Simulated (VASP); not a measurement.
# Mn3Al (Fm-3m) in VASP: further runs

The runs below take Mn3Al through single point, with PBEsol.

All numbers are computed with VASP 6.6.1; they aren't measurements. Logs are shortened: lines on timing, memory, paths and dates and some standing lists are left out, and cuts for length are marked.

## 1. The cell of the first run

The structure is cubic, space group Fm-3m (No. 225). The conventional cell has a = 5.567 Å, b = 5.567 Å, c = 5.567 Å, α = 90.00°, β = 90.00°, γ = 90.00°. Mn (site symmetry -43m) has 10 Mn at 2.41 to 2.78 Å and 4 Al at 2.41 Å within 3.2 Å. Within 3.2 Å of Mn (site symmetry m-3m) lie 8 Mn at 2.41 Å and 6 Al at 2.78 Å. Al (site symmetry m-3m) has 14 Mn at 2.41 to 2.78 Å within 3.2 Å.

## 2. Single point, PBEsol, collinear spin, antiferromagnetic start (10.79 Å³/atom)

Contents of INCAR:

```
SYSTEM = Mn3Al
PREC = Accurate
ENCUT = 520
EDIFF = 1E-6
ISMEAR = 0
SIGMA = 0.1
LREAL = .False.
LASPH = .True.
NELM = 150
ALGO = Fast
ISIF = 2
LWAVE = .False.
LCHARG = .False.
ISPIN = 2
MAGMOM = -1.18 -1.18 2.4 0
LORBIT = 11
LMAXMIX = 4
GGA = PS
NBANDS = 33
```

Contents of KPOINTS:

```
Automatic mesh
0
Gamma
  12 12 12
  0 0 0
```

Contents of POSCAR:

```
Mn3Al
1.0
    0.0000000000      2.7836971289      2.7836971289
    2.7836971289      0.0000000000      2.7836971289
    2.7836971289      2.7836971289      0.0000000000
Mn Al
3 1
Direct
    0.7500000000      0.7500000000      0.7500000000
    0.2500000000      0.2500000000      0.2500000000
    0.0000000000      0.0000000000      0.0000000000
    0.5000000000      0.5000000000      0.5000000000
```

Potentials or basis: VASP PAW PBE potentials, release 64 (Mn_pv, Al).

Started as:

```sh
$ cat potpaw_PBE.64/Mn_pv/POTCAR potpaw_PBE.64/Al/POTCAR > POTCAR
$ mpirun -np 1 vasp_std > vasp.out
```

OUTCAR:

```text
SYSTEM = Mn3Al
   PREC = Accurate
   ENCUT = 520
   EDIFF = 1E-6
   ISMEAR = 0
   LREAL = .False.
   LASPH = .True.
   NELM = 150
   ISIF = 2
   ISPIN = 2
   LORBIT = 11
   GGA = PS

 ion  position               nearest neighbor table
   1  0.750  0.750  0.750-   4 2.41   4 2.41   4 2.41   3 2.41   4 2.41   3 2.41   3 2.41   3 2.41
                             2 2.78   2 2.78   2 2.78   2 2.78   2 2.78   2 2.78
   2  0.250  0.250  0.250-   3 2.41   3 2.41   3 2.41   3 2.41   4 2.41   4 2.41   4 2.41   4 2.41
                             1 2.78   1 2.78   1 2.78   1 2.78   1 2.78   1 2.78
   3  0.000  0.000  0.000-   1 2.41   1 2.41   1 2.41   1 2.41   2 2.41   2 2.41   2 2.41   2 2.41
                             4 2.78   4 2.78   4 2.78   4 2.78   4 2.78   4 2.78
   4  0.500  0.500  0.500-   2 2.41   2 2.41   2 2.41   1 2.41   2 2.41   1 2.41   1 2.41   1 2.41
                             3 2.78   3 2.78   3 2.78   3 2.78   3 2.78   3 2.78

  LATTYP: Found a face centered cubic cell.
 ALAT       =     5.5673942578

  Lattice vectors:

 A1 = (   0.0000000000,   2.7836971289,   2.7836971289)
 A2 = (   2.7836971289,   0.0000000000,   2.7836971289)
 A3 = (   2.7836971289,   2.7836971289,   0.0000000000)

Analysis of symmetry for initial positions (statically):
=====================================================================
 Subroutine PRICEL returns:
 Original cell was already a primitive cell.

 Routine SETGRP: Setting up the symmetry group for a
 face centered cubic supercell.

 Subroutine GETGRP returns: Found 48 space group operations
 (whereof 48 operations were pure point group operations)
 out of a pool of 48 trial point group operations.

The static configuration has the point symmetry O_h .

Analysis of symmetry for dynamics (positions and initial velocities):
=====================================================================
 Subroutine PRICEL returns:
 Original cell was already a primitive cell.

 Routine SETGRP: Setting up the symmetry group for a
 face centered cubic supercell.

 Subroutine GETGRP returns: Found 48 space group operations
 (whereof 48 operations were pure point group operations)
 out of a pool of 48 trial point group operations.

The dynamic configuration has the point symmetry O_h .

Analysis of structural, dynamic, and magnetic symmetry:
=====================================================================
 Subroutine PRICEL returns:
 Original cell was already a primitive cell.

 Routine SETGRP: Setting up the symmetry group for a
 face centered cubic supercell.

 Subroutine GETGRP returns: Found 48 space group operations
 (whereof 48 operations were pure point group operations)
 out of a pool of 48 trial point group operations.

The overall configuration has the point symmetry O_h .

 Subroutine INISYM returns: Found 48 space group operations
 (whereof 48 operations are pure point group operations),
 and found     1 'primitive' translations

----------------------------------------------------------------------------------------

                                     Primitive cell

  volume of cell :      43.1416

  direct lattice vectors                    reciprocal lattice vectors
     0.000000000  2.783697129  2.783697129    -0.179617242  0.179617242  0.179617242
     2.783697129  0.000000000  2.783697129     0.179617242 -0.179617242  0.179617242
     2.783697129  2.783697129  0.000000000     0.179617242  0.179617242 -0.179617242

  length of vectors
     3.936742233  3.936742233  3.936742233     0.311106189  0.311106189  0.311106189

  position of ions in fractional coordinates (direct lattice)
     0.750000000  0.750000000  0.750000000
     0.250000000  0.250000000  0.250000000
     0.000000000  0.000000000  0.000000000
     0.500000000  0.500000000  0.500000000

  ion indices of the primitive-cell ions
   primitive index   ion index
                 1           1
                 2           2
                 3           3
                 4           4

----------------------------------------------------------------------------------------

 KPOINTS: Automatic mesh

Automatic generation of k-mesh.
 Grid dimensions read from file:
 generate k-points for:   12   12   12

 Generating k-lattice:

  Cartesian coordinates                     Fractional coordinates (reciprocal lattice)
    -0.014968103  0.014968103  0.014968103     0.083333333  0.000000000  0.000000000
     0.014968103 -0.014968103  0.014968103     0.000000000  0.083333333  0.000000000
     0.014968103  0.014968103 -0.014968103     0.000000000  0.000000000  0.083333333

  Length of vectors
     0.025925516  0.025925516  0.025925516

  Shift w.r.t. Gamma in fractional coordinates (k-lattice)
     0.000000000  0.000000000  0.000000000

 Subroutine IBZKPT returns following result:
 ===========================================

 Found     72 irreducible k-points:

 Following reciprocal coordinates:
            Coordinates               Weight
  0.000000  0.000000  0.000000      1.000000
  0.083333  0.000000  0.000000      8.000000
  0.166667  0.000000  0.000000      8.000000
  0.250000  0.000000  0.000000      8.000000
  0.333333  0.000000  0.000000      8.000000
  0.416667  0.000000  0.000000      8.000000
[... 16 lines left out ...]
  0.500000  0.166667  0.000000     24.000000
 -0.416667  0.166667  0.000000     24.000000
 [... further k-points ...]
   k-points           NKPTS =     72   k-points in BZ     NKDIM =     72   number of bands    NBANDS=     33
   number of dos      NEDOS =    301   number of ions     NIONS =      4
   total plane-waves  NPLWV =  27000
   dimension x,y,z NGX =    30 NGY =   30 NGZ =   30
   dimension x,y,z NGXF=    60 NGYF=   60 NGZF=   60
   ions per type =               3   1
   NGX,Y,Z   is equivalent  to a cutoff of  12.67, 12.67, 12.67 a.u.
   NGXF,Y,Z  is equivalent  to a cutoff of  25.34, 25.34, 25.34 a.u.
 SYSTEM =  Mn3Al
   PREC   = accura    normal or accurate (medium, high low for compatibility)
   ISTART =      0    job   : 0-new  1-cont  2-samecut
   ICHARG =      2    charge: 1-file 2-atom 10-const
   ISPIN  =      2    spin polarized calculation?
   LNONCOLLINEAR =      F non collinear calculations
   LSORBIT =      F    spin-orbit coupling
   LASPH  =      T    aspherical Exc in radial PAW
   ENCUT  =  520.0 eV  38.22 Ry    6.18 a.u.   7.32  7.32  7.32*2*pi/ulx,y,z
   NELM   =    150;   NELMIN=  2; NELMDL= -5     # of ELM steps
   EDIFF  = 0.1E-05   stopping-criterion for ELM
   LREAL  =      F    real-space projection
   EDIFFG = 0.1E-04   stopping-criterion for IOM
   NSW    =      0    number of steps for IOM
   IBRION =     -1    ionic relax: 0-MD 1-quasi-New 2-CG
   NFREE  =      0    steps in history (QN), initial steepest desc. (CG)
   ISIF   =      2    stress and relaxation
   ISYM   =      2    0-nonsym 1-usesym 2-fastsym
   POTIM  = 0.5000    time-step for ionic-motion
   TEBEG  =    0.0;   TEEND  =   0.0 temperature during run
   PSTRESS=    0.0 pullay stress
   NELECT =      42.0000    total number of electrons
   NUPDOWN=      -1.0000    fix difference up-down
   EMIN   =  10.00;   EMAX   =-10.00  energy-range for DOS
   EFERMI =   0.00;   METHOD = LEGACY
   ISMEAR =     0;   SIGMA  =   0.10  broadening in eV -4-tet -1-fermi 0-gaus
   EFERMI_NEDOS =   21; number of points for ismear=-14 and -15
   IALGO  =     68    algorithm
   IMIX   =      4    mixing-type and parameters
     AMIX     =   0.40;   BMIX     =  1.00
     AMIX_MAG =   1.60;   BMIX_MAG =  1.00
  volume/ion in A,a.u.               =      10.79        72.78
  Fermi-wavevector in a.u.,A,eV,Ry     =   1.622530  3.066136 35.818727  2.632602
  Thomas-Fermi vector in A             =   2.716128
   LORBIT       =     11    0 simple, 1 ext, 2 COOP (PROOUT), +10 PAW based schemes
   GGA     = PS    functional components
   LHFCALC =     F    Hartree Fock is set to
   AEXX    =    0.0000 exact exchange contribution
   IVDW    =     0    specifies the selected vdW correction
   LEPSILON=     F    determine dielectric tensor
   LRPA    =     F    only Hartree local field effects (RPA)
 spin polarized calculation
 RMM-DIIS sequential band-by-band and
 Gauss-broadening in eV      SIGMA  =   0.10
  energy-cutoff  :      520.00
  volume of cell :       43.14
 maximum number of plane-waves:      1211
 NGX is ok and might be reduce to    30
   NGX = 15   NGY = 15   NGZ = 15

 number of electron      41.9999972 magnetization       0.1765441

 number of electron      41.9999972 magnetization      -0.0152993

 Free energy of the ion-electron system (eV)
  ---------------------------------------------------
  ext. energy  EPLUGINS =         0.00000000
  ---------------------------------------------------
  free energy    TOTEN  =       -33.53594613 eV

  energy without entropy =      -33.51091715  energy(sigma->0) =      -33.52343164

 E-fermi :  10.8675     XC(G=0): -13.5785

 val. band max:       10.8612709778   @ k =   0.4167   0.1667   0.0000
 cond. band min:      10.8722073903   @ k =   0.0833   0.0000   0.0000
 fundamental gap:      0.0109364125
 Fermi energy:        10.8674782047

 spin component 1

 k-point     1 :       0.0000    0.0000    0.0000
  band No.  band energies     occupation
      1     -38.2292      1.00000
      2     -38.2292      1.00000
      3     -38.2292      1.00000
      4     -36.3918      1.00000
      5     -36.3918      1.00000
      6     -36.3918      1.00000
[... 853 lines left out ...]
     32      22.7238      0.00000
     33      22.9087      0.00000

 [... further k-points ...]

 spin component 2

 k-point     1 :       0.0000    0.0000    0.0000
  band No.  band energies     occupation
      1     -37.2654      1.00000
      2     -37.2654      1.00000
      3     -37.2654      1.00000
      4     -37.1993      1.00000
      5     -37.1993      1.00000
      6     -37.1993      1.00000
[... 853 lines left out ...]
     32      22.6454      0.00000
     33      22.8241      0.00000

 [... further k-points ...]
[... 5 lines left out ...]
  --------------------------------------------------------------------------------------
  -------------------------------------------------------------------------------------
  Total        3.1728916      3.1728916      3.1728916      0.0000000      0.0000000     -0.0000000
  in kB      117.8337980    117.8337980    117.8337980      0.0000000      0.0000000     -0.0000000
  external PRESSURE =     117.8337980 kB  Pullay stress =       0.0000000 kB

 VOLUME and BASIS-vectors are now :
 -----------------------------------------------------------------------------
  energy-cutoff  :      520.00
  volume of cell :       43.14
      direct lattice vectors                 reciprocal lattice vectors
     0.000000000  2.783697129  2.783697129    -0.179617242  0.179617242  0.179617242
     2.783697129  0.000000000  2.783697129     0.179617242 -0.179617242  0.179617242
     2.783697129  2.783697129  0.000000000     0.179617242  0.179617242 -0.179617242

 POSITION                                       TOTAL-FORCE (eV/Angst)
 -----------------------------------------------------------------------------------
      4.17555      4.17555      4.17555        -0.000000     -0.000000     -0.000000
      1.39185      1.39185      1.39185         0.000000      0.000000      0.000000
      0.00000      0.00000      0.00000        -0.000000     -0.000000      0.000000
      2.78370      2.78370      2.78370        -0.000000     -0.000000      0.000000
 -----------------------------------------------------------------------------------
    total drift:                                0.000000     -0.000000      0.000000

  FREE ENERGIE OF THE ION-ELECTRON SYSTEM (eV)
  ---------------------------------------------------
  free  energy   TOTEN  =       -33.5359461252 eV

  energy  without entropy=      -33.5109171473  energy(sigma->0) =      -33.52343164

 total charge

# of ion       s       p       d       tot
------------------------------------------
    1        0.391   6.410   5.260  12.062
    2        0.391   6.410   5.260  12.062
    3        0.431   6.440   5.100  11.971
    4        0.437   0.491   0.000   0.928
--------------------------------------------------
tot          1.651  19.752  15.621  37.023

 magnetization (x)

# of ion       s       p       d       tot
------------------------------------------
    1       -0.008  -0.018  -0.849  -0.875
    2       -0.008  -0.018  -0.849  -0.875
    3        0.021   0.027   1.703   1.750
    4        0.012  -0.005   0.000   0.007
--------------------------------------------------
tot          0.016  -0.015   0.005   0.007
```

Wall time 12 min (1 thread of Intel Xeon 8259CL, shared host); peak memory 0.29 GiB.

What came out:

- Free energy: -33.5359 eV
- Pressure: 11.8 GPa
- Band gap on the k mesh: zero (filled and empty bands overlap)
- Net moment: -0.02 μB per cell
- Site moments: Mn -0.88, +1.75 (each value once); Al +0.01 μB
- Valence electrons inside the program's atomic spheres: Mn 12.06, 11.97 (each value once); Al 0.93

Caveat: the cell stands under pressure; the antiferromagnetic order is the one typed at the start, and another may lie lower; the PAW data sets were made with another functional, which shifts forces and pressure a little.

(Continued in part 2 of 2.)
